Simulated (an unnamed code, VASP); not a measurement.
# Ti12O23 (amorphous TiO1.92) in two plane-wave programs

One calculation is typed for both programs; each brings its own data sets. How far apart do they land? Of the first pair: The structure shown is the start of the unnamed-code relaxation below; VASP solves that cell, so the two are compared at the walk's first step.

Calculated with the unnamed code; plane waves, with VASP 6.6.1 beside it; PBE.

## (1) Starting point

The cell holds 70 atoms: 24 Ti and 46 O. Its edges and angles: a = 9.514 Å, b = 9.514 Å, c = 9.514 Å, α = 90.0°, β = 90.0°, γ = 90.0°. 70 atoms (24 Ti, 46 O) packed at random and pushed apart as soft spheres at 3.63 g/cm^3; MD (Langevin at fixed volume unless said) with the MACE-MP-0b2 small potential (Batatia et al., arXiv:2401.00096), steps of 2 fs: 0.7 ps at 3200 K, 3200 to 1920 K in 0.7 ps, 1920 to 300 K in 2 ps; then atoms relaxed.

## (2) the unnamed code: relaxation, PBE

The unnamed code runs on its default PAW (the set named soft_2) files.

The two programs are compared at the cell with which this relaxation starts, whose forces are those of its first step.

input.yaml reads:

```yaml
crystal:
  lattice:
    - [9.51423, 0.0, 0.0]
    - [0.0, 9.51423, 0.0]
    - [0.0, 0.0, 9.51423]
  atoms:
    - { symbol: Ti, position: [0.70067, 0.44845, 0.46525] }
    - { symbol: Ti, position: [0.79118, 0.84478, 0.19068] }
    - { symbol: Ti, position: [0.48829, 0.85376, 0.27374] }
    - { symbol: Ti, position: [0.41506, 0.71834, 0.54425] }
    - { symbol: Ti, position: [0.97162, 0.64925, 0.94713] }
    - { symbol: Ti, position: [0.99473, 0.62483, 0.63485] }
    - { symbol: Ti, position: [0.42843, 0.3475, 0.00526] }
    - { symbol: Ti, position: [0.3662, 0.09088, 0.67208] }
    - { symbol: Ti, position: [0.63573, 0.17641, 0.23861] }
    - { symbol: Ti, position: [0.16218, 0.30591, 0.48242] }
    - { symbol: Ti, position: [0.3049, 0.09223, 0.24169] }
    - { symbol: Ti, position: [0.47983, 0.42266, 0.66536] }
    - { symbol: Ti, position: [0.92001, 0.13154, 0.02864] }
    - { symbol: Ti, position: [0.47708, 0.98204, 0.98294] }
    - { symbol: Ti, position: [0.65742, 0.53453, 0.11692] }
    - { symbol: Ti, position: [0.07738, 0.35192, 0.89904] }
    - { symbol: Ti, position: [0.95384, 0.04995, 0.34389] }
    - { symbol: Ti, position: [0.70562, 0.22032, 0.78379] }
    - { symbol: Ti, position: [0.96961, 0.53791, 0.27403] }
    - { symbol: Ti, position: [0.1834, 0.8865, 0.48986] }
    - { symbol: Ti, position: [0.0062, 0.09421, 0.65971] }
    - { symbol: Ti, position: [0.346, 0.65286, 0.91271] }
    - { symbol: Ti, position: [0.66775, 0.97138, 0.54854] }
    - { symbol: Ti, position: [0.80804, 0.90444, 0.83069] }
    - { symbol: O, position: [0.61948, 0.97612, 0.14713] }
    - { symbol: O, position: [0.8261, 0.19193, 0.19627] }
    - { symbol: O, position: [0.98671, 0.2085, 0.45405] }
    - { symbol: O, position: [0.02154, 0.5048, 0.08821] }
    - { symbol: O, position: [0.76855, 0.97052, 0.36704] }
    - { symbol: O, position: [0.45656, 0.54688, 0.04465] }
    - { symbol: O, position: [0.98901, 0.93185, 0.51788] }
    - { symbol: O, position: [0.52909, 0.31949, 0.84553] }
    - { symbol: O, position: [0.8266, 0.80121, 0.99462] }
    - { symbol: O, position: [0.19507, 0.08183, 0.56864] }
    - { symbol: O, position: [0.65322, 0.26282, 0.40443] }
    - { symbol: O, position: [0.68122, 0.37598, 0.65181] }
    - { symbol: O, position: [0.94254, 0.97278, 0.14954] }
    - { symbol: O, position: [0.0883, 0.20965, 0.04476] }
    - { symbol: O, position: [0.32709, 0.7675, 0.37324] }
    - { symbol: O, position: [0.80701, 0.10193, 0.64671] }
    - { symbol: O, position: [0.16276, 0.70744, 0.57382] }
    - { symbol: O, position: [0.84853, 0.56692, 0.52573] }
    - { symbol: O, position: [0.78299, 0.4792, 0.27639] }
    - { symbol: O, position: [0.56665, 0.81433, 0.46437] }
    - { symbol: O, position: [0.52447, 0.53206, 0.49204] }
    - { symbol: O, position: [0.93266, 0.75488, 0.76015] }
    - { symbol: O, position: [0.08124, 0.26623, 0.72111] }
    - { symbol: O, position: [0.3553, 0.89181, 0.62103] }
    - { symbol: O, position: [0.46297, 0.80643, 0.90908] }
    - { symbol: O, position: [0.00826, 0.51293, 0.79727] }
    - { symbol: O, position: [0.09235, 0.47564, 0.42178] }
    - { symbol: O, position: [0.26022, 0.41037, 0.92091] }
    - { symbol: O, position: [0.55358, 0.107, 0.63405] }
    - { symbol: O, position: [0.97434, 0.0207, 0.84469] }
    - { symbol: O, position: [0.16358, 0.7041, 0.94429] }
    - { symbol: O, position: [0.35599, 0.91538, 0.13348] }
    - { symbol: O, position: [0.67268, 0.05157, 0.89975] }
    - { symbol: O, position: [0.85111, 0.27549, 0.89791] }
    - { symbol: O, position: [0.62325, 0.71745, 0.20592] }
    - { symbol: O, position: [0.68927, 0.84686, 0.68812] }
    - { symbol: O, position: [0.35258, 0.07378, 0.85645] }
    - { symbol: O, position: [0.14851, 0.98761, 0.31249] }
    - { symbol: O, position: [0.45795, 0.05024, 0.35145] }
    - { symbol: O, position: [0.34143, 0.30424, 0.6062] }
    - { symbol: O, position: [0.25149, 0.26295, 0.32389] }
    - { symbol: O, position: [0.40101, 0.59529, 0.72514] }
    - { symbol: O, position: [0.59438, 0.34164, 0.13404] }
    - { symbol: O, position: [0.41188, 0.17092, 0.09388] }
    - { symbol: O, position: [0.76926, 0.55017, 0.9776] }
    - { symbol: O, position: [0.92952, 0.72181, 0.26424] }
kpoints:
  mp_grid: { grid: [1, 1, 1] }
hamiltonian:
  xc: pbe
scf:
  occupations: { method: fermi_dirac, width: 0.1 }
output:
  forces: true
relax:
  f_tol: 0.04
  max_steps: 250
  cell: {}
```

On the command line:

```sh
dft run input.yaml --threads 4 --pin off --max-ram 8192MiB --backend cpu --events-out ev --progress --plain --runs-dir out
```

Numbers of over 12 decimals in the logs are rounded to 6 here.

The log of the run:

```text
Engine: dft, aarch64-unknown-linux-gnu
Pseudopotentials: kind: paw
Pseudopotential: Ti, paw, valence charge 12, recommended cutoff 420 eV (normal), Ti.paw
Pseudopotential: O, paw, valence charge 6, recommended cutoff 420 eV (normal), O.paw
Functional definition: PBE
  parameter kappa = 0.804
  parameter beta = 0.066725
  exchange = pbe_x(kappa = kappa, mu = beta*pi^2/3)
  correlation = pbe_c(beta = beta)
Crystal: 70 atoms, lattice volume = 861.234 Å³
Basis set: ecut = 420 eV, 16831 PW (Γ), exchange–correlation on 128×128×128 points (8 copies of the dense FFT grid, shifted against one another)
Bands: 352, of which v1, the nominal top of the filled ones, is band 282 counted from 1 (281 counted from 0)
Symmetry: 1 space group operations
Space group: P1 (ITA 1), of the structure as read, at distance tolerance 9.5e-5 Å
k-points: 1
Non-local potential: Ti, projectors of the file, l = 0: 3, l = 1: 2, l = 2: 3, l = 3: 1
Non-local potential: O, projectors of the file, l = 0: 2, l = 1: 2, l = 2: 1
PAW form: soft (Blöchl's): semilocal exchange-correlation on the pseudo side does not see the compensation charge
PAW one-centre angular grid: Ti, 590 points (default); XC on 64 Gauss nodes
PAW one-centre angular grid: O, 110 points (default); XC on 64 Gauss nodes
Initial density: superposition of atomic densities (neutral atoms: chi_scale 0, normalization atom), corrected by the library's trained network
Initial wavefunctions: pseudopotential atomic-orbital guess
Functional: x = pbe(κ = 0.804, μ = 0.219515), c = pbe(β = 0.066725)
SCF iter   1: F=—  HF=-86181.295433 eV  |F-HF|=—  |Δ(HF+E_count)|=         —  Δρ=9.82e-3  dr2=1.22e0  ethr=1.77e-3  ⟨swp⟩=4.0  Hψ=1322  notcnv=0
preconditioner: auto → LDOS  [metal: Δε(μ)=0.039 eV  Ē_g=9.649 eV  σ=0.100 eV  W_gap=0.10  n_scr=250 (ndim 8)  ℏωp=24.4 eV  f_vac=0.127  D(μ)=24.89/eV (n_scr^D=170)  β→1.0]
SCF iter   2: F=—  HF=-86181.254989 eV  |F-HF|=—  |Δ(HF+E_count)|=   4.04e-2  Δρ=7.47e-3  dr2=5.37e-1  ethr=2.16e-4  ⟨swp⟩=3.0  Hψ=660  notcnv=0
SCF iter   3: F=—  HF=-86181.243657 eV  |F-HF|=—  |Δ(HF+E_count)|=   1.13e-2  Δρ=6.62e-3  dr2=4.25e-1  ethr=9.53e-5  ⟨swp⟩=2.0  Hψ=604  notcnv=0
SCF iter   4: F=—  HF=-86181.180916 eV  |F-HF|=—  |Δ(HF+E_count)|=   6.27e-2  Δρ=2.09e-3  dr2=5.38e-2  ethr=7.54e-5  ⟨swp⟩=2.0  Hψ=499  notcnv=0
SCF iter   5: F=—  HF=-86181.176138 eV  |F-HF|=—  |Δ(HF+E_count)|=   4.78e-3  Δρ=9.92e-4  dr2=1.30e-2  ethr=9.55e-6  ⟨swp⟩=2.0  Hψ=487  notcnv=0
SCF iter   6: F=—  HF=-86181.175239 eV  |F-HF|=—  |Δ(HF+E_count)|=   8.98e-4  Δρ=4.46e-4  dr2=2.78e-3  ethr=2.30e-6  ⟨swp⟩=2.0  Hψ=502  notcnv=0
SCF iter   7: F=—  HF=-86181.175131 eV  |F-HF|=—  |Δ(HF+E_count)|=   1.08e-4  Δρ=2.40e-4  dr2=7.92e-4  ethr=4.92e-7  ⟨swp⟩=1.0  Hψ=405  notcnv=0
SCF iter   8: F=—  HF=-86181.175069 eV  |F-HF|=—  |Δ(HF+E_count)|=   6.20e-5  Δρ=1.09e-4  dr2=1.45e-4  ethr=1.40e-7  ⟨swp⟩=2.0  Hψ=487  notcnv=0
SCF iter   9: F=—  HF=-86181.175066 eV  |F-HF|=—  |Δ(HF+E_count)|=   2.83e-6  Δρ=5.63e-5  dr2=3.61e-5  ethr=2.56e-8  ⟨swp⟩=2.0  Hψ=501  notcnv=0
SCF iter  10: F=—  HF=-86181.176830 eV  |F-HF|=—  |Δ(HF+E_count)|=   1.76e-3  Δρ=2.70e-5  dr2=8.22e-6  ethr=6.41e-9  ⟨swp⟩=2.0  Hψ=504  notcnv=0
SCF iter  11: F=—  HF=-86181.176830 eV  |F-HF|=—  |Δ(HF+E_count)|=   5.71e-8  Δρ=1.27e-5  dr2=2.04e-6  ethr=1.46e-9  ⟨swp⟩=2.0  Hψ=494  notcnv=0
SCF iter  12: F=—  HF=-86181.176830 eV  |F-HF|=—  |Δ(HF+E_count)|=   9.14e-8  Δρ=6.43e-6  dr2=5.12e-7  ethr=3.62e-10  ⟨swp⟩=2.0  Hψ=493  notcnv=0
SCF iter  13: F=—  HF=-86181.176830 eV  |F-HF|=—  |Δ(HF+E_count)|=   1.13e-8  Δρ=3.45e-6  dr2=1.31e-7  ethr=9.08e-11  ⟨swp⟩=2.0  Hψ=493  notcnv=0
SCF iter  14: F=-86181.176830 eV  HF=-86181.176830 eV  |F-HF|=3.68e-8  |Δ(HF+E_count)|=   4.19e-9  Δρ=2.07e-6  dr2=4.60e-8  ethr=1.77e-11  ⟨swp⟩=4.0  Hψ=952  notcnv=0
SCF 1 converged in 14 iterations: F = -86181.176830 eV  dr2 = 4.60e-8
  greatest PAW one-centre occupation: 0.999 electrons in one spin orbital (limit 2), on the Ti atom at site 17 (counted from 0), in its partial waves of l = 0
relax step   1: F+E_penalty+E_count = -86181.17682979 eV  Δ(F+E_penalty+E_count) = +0.000e0 eV  max|allowed force component| = 5.282e-1 eV/Å  Δτ_max = 0.0000 Å  P = +2.270 GPa  Ω = 861.234 Å³  (14 SCF iters, dr2 threshold 1.00e-7 eV, accepted)
Crystal: 70 atoms, lattice volume = 879.635 Å³
Basis set: ecut = 420 eV, 17189 PW (Γ), exchange–correlation on 128×128×128 points (8 copies of the dense FFT grid, shifted against one another)
Initial density: handed on by an earlier stage of this run
Initial wavefunctions: those handed on with the density
iter 1 solved again at ethr=9.88e-5 eV; its pass at ethr=3.10e-3 eV (dr2=5.57e-1 eV) is discarded
SCF iter   1: F=—  HF=-86181.582165 eV  |F-HF|=—  |Δ(HF+E_count)|=         —  Δρ=6.95e-3  dr2=5.56e-1  ethr=9.88e-5  ⟨swp⟩=1.0  Hψ=1919  notcnv=0
[...]
atom  26  O     -0.00125134    -0.00105656     0.01000368
  atom  27  O      0.00057670    -0.00550521     0.00855340
  atom  28  O      0.00003037    -0.00066540     0.00738407
  atom  29  O     -0.00281354     0.00403356    -0.00056145
  atom  30  O      0.00474191    -0.00697260     0.00447895
  atom  31  O      0.00156233     0.00212116     0.00665651
  atom  32  O      0.00171494     0.00085826     0.00654279
  atom  33  O      0.00047018    -0.00067630     0.00505173
  atom  34  O      0.00159141    -0.00399682     0.00034040
  atom  35  O      0.00697254     0.00343738     0.01614113
  atom  36  O     -0.01025782    -0.00576307    -0.01088781
  atom  37  O      0.00358146    -0.00289483     0.00434943
  atom  38  O     -0.00026096     0.00716985    -0.00197956
  atom  39  O      0.00265270     0.00065164    -0.00884558
  atom  40  O     -0.00193285     0.00339766     0.00985098
  atom  41  O      0.00896338    -0.00077250    -0.00516667
  atom  42  O     -0.00692897    -0.00826214    -0.00241741
  atom  43  O     -0.01013609    -0.00176427    -0.00289589
  atom  44  O      0.00299224     0.01040274     0.00146776
  atom  45  O      0.00290452     0.00892722    -0.00169083
  atom  46  O     -0.00369446     0.00311767     0.00637406
  atom  47  O     -0.00088965    -0.00221641     0.00790885
  atom  48  O     -0.00335324     0.00430860    -0.00368956
  atom  49  O      0.00191068     0.01191861    -0.00529016
[...]
atom  63  O     -0.00052404     0.00679784    -0.00204452
  atom  64  O     -0.00390877    -0.00698631    -0.00269118
  atom  65  O      0.01283573    -0.01228635    -0.00638375
  atom  66  O     -0.00084311     0.01691778     0.00748680
  atom  67  O     -0.01487029     0.00100571    -0.00480262
  atom  68  O     -0.00090053    -0.00450032    -0.00218963
  atom  69  O     -0.00449532     0.00473962    -0.00598439
  atom  70  O     -0.00073573     0.00114779    -0.00294837
  max |Σ_I F_I| component: 6.44e-6 eV/Å
--- Stress (GPa, compression-positive) ---
        0.013741       0.010794      -0.012129
        0.010794       0.028114       0.021064
       -0.012129       0.021064       0.015017
  P = ⅓ Tr σ = 0.0190 GPa (0.190 kbar)
--- Relaxed structure (38 steps of the walk, 33 accepted, 3 SCFs on fresh bases) ---
  F+E_penalty+E_count = -86183.82248656 eV   max|allowed force component| = 1.888e-2 eV/Å   (the final SCF, on the basis selected at the relaxed cell)
  cell:  # Å, volume = 919.3157 Å³
    - [9.155162, 0.115643, -0.204825]
    - [0.115643, 10.238774, 0.475686]
    - [-0.204825, 0.475686, 9.835653]
  atoms:
    - { symbol: Ti, position: [0.696711, 0.455903, 0.454172] }
    - { symbol: Ti, position: [0.835119, 0.857117, 0.156067] }
    - { symbol: Ti, position: [0.505950, 0.820123, 0.288130] }
    - { symbol: Ti, position: [0.503515, 0.733816, 0.581488] }
    - { symbol: Ti, position: [0.954047, 0.634788, 0.950661] }
    - { symbol: Ti, position: [0.962266, 0.625130, 0.649104] }
    - { symbol: Ti, position: [0.428011, 0.350738, -0.013970] }
    - { symbol: Ti, position: [0.410918, -0.020389, 0.734901] }
    - { symbol: Ti, position: [0.625718, 0.197643, 0.249920] }
    - { symbol: Ti, position: [0.177276, 0.312663, 0.473639] }
    - { symbol: Ti, position: [0.323922, 0.090190, 0.265907] }
    - { symbol: Ti, position: [0.489639, 0.434594, 0.660389] }
    - { symbol: Ti, position: [0.881332, 0.139952, 0.00714665] }
    - { symbol: Ti, position: [0.481457, 0.985826, 1.022676] }
    - { symbol: Ti, position: [0.621028, 0.543025, 0.107993] }
    - { symbol: Ti, position: [0.061113, 0.324817, 0.850494] }
    - { symbol: Ti, position: [0.971759, 0.044639, 0.365615] }
    - { symbol: Ti, position: [0.675224, 0.200097, 0.751123] }
    - { symbol: Ti, position: [0.955854, 0.570502, 0.297530] }
    - { symbol: Ti, position: [0.198058, 0.861476, 0.524580] }
    - { symbol: Ti, position: [0.025499, 0.080863, 0.654558] }
    - { symbol: Ti, position: [0.351096, 0.688411, 0.869623] }
    - { symbol: Ti, position: [0.643772, 1.004341, 0.518302] }
    - { symbol: Ti, position: [0.803923, 0.914795, 0.802576] }
    - { symbol: O, position: [0.641897, 0.920480, 0.161751] }
    - { symbol: O, position: [0.776856, 0.212459, 0.129923] }
    - { symbol: O, position: [1.014455, 0.187388, 0.456309] }
    - { symbol: O, position: [0.018561, 0.573502, 0.121673] }
    - { symbol: O, position: [0.765233, 1.064617, 0.368263] }
    - { symbol: O, position: [0.441095, 0.545214, -0.011168] }
    - { symbol: O, position: [0.990733, 0.936701, 0.526512] }
    - { symbol: O, position: [0.532714, 0.315309, 0.838933] }
    - { symbol: O, position: [0.865472, 0.808608, 0.984806] }
    - { symbol: O, position: [0.223401, 0.018585, 0.633716] }
    - { symbol: O, position: [0.635833, 0.301177, 0.383758] }
    - { symbol: O, position: [0.679368, 0.353664, 0.626053] }
    - { symbol: O, position: [0.943989, 1.000780, 0.165188] }
    - { symbol: O, position: [0.058441, 0.212273, 0.012566] }
    - { symbol: O, position: [0.362661, 0.787497, 0.431474] }
    - { symbol: O, position: [0.794019, 0.068645, 0.647163] }
    - { symbol: O, position: [0.113559, 0.698426, 0.565087] }
    - { symbol: O, position: [0.862989, 0.548360, 0.512776] }
    - { symbol: O, position: [0.774317, 0.502409, 0.268555] }
    - { symbol: O, position: [0.634623, 0.829623, 0.449557] }
    - { symbol: O, position: [0.548512, 0.564951, 0.502872] }
    - { symbol: O, position: [0.870944, 0.744817, 0.742571] }
    - { symbol: O, position: [0.089499, 0.254004, 0.686211] }
    - { symbol: O, position: [0.335880, 0.804985, 0.682998] }
[...]
- { symbol: O, position: [0.491920, 0.058949, 0.367742] }
    - { symbol: O, position: [0.333706, 0.369017, 0.581420] }
    - { symbol: O, position: [0.263511, 0.243892, 0.330868] }
    - { symbol: O, position: [0.463647, 0.596917, 0.734744] }
    - { symbol: O, position: [0.560161, 0.373008, 0.141576] }
    - { symbol: O, position: [0.446806, 0.165101, 0.111745] }
    - { symbol: O, position: [0.760556, 0.570932, 0.987302] }
    - { symbol: O, position: [0.913931, 0.749138, 0.296478] }
```

It took 8.1 min on 4 threads of Arm Neoverse V1, shared host; peak memory 1.3 GiB.

[end of part 1 of 2]

[Lines on the potential files, build, host, timing and source positions are cut from VASP's logs without a mark.]

[Logs are printed without paths, hosts, clocks, repeated set-up lines and the standing remarks that a program may print on its own settings, such as how far it seeks lower states.]

[Hosts, paths, dates, database ids (printed as entryN), source tags and the programs' standing remarks are cut or masked in the printed files.]

[VASP runs that did not converge can be left out without a line of their own.]
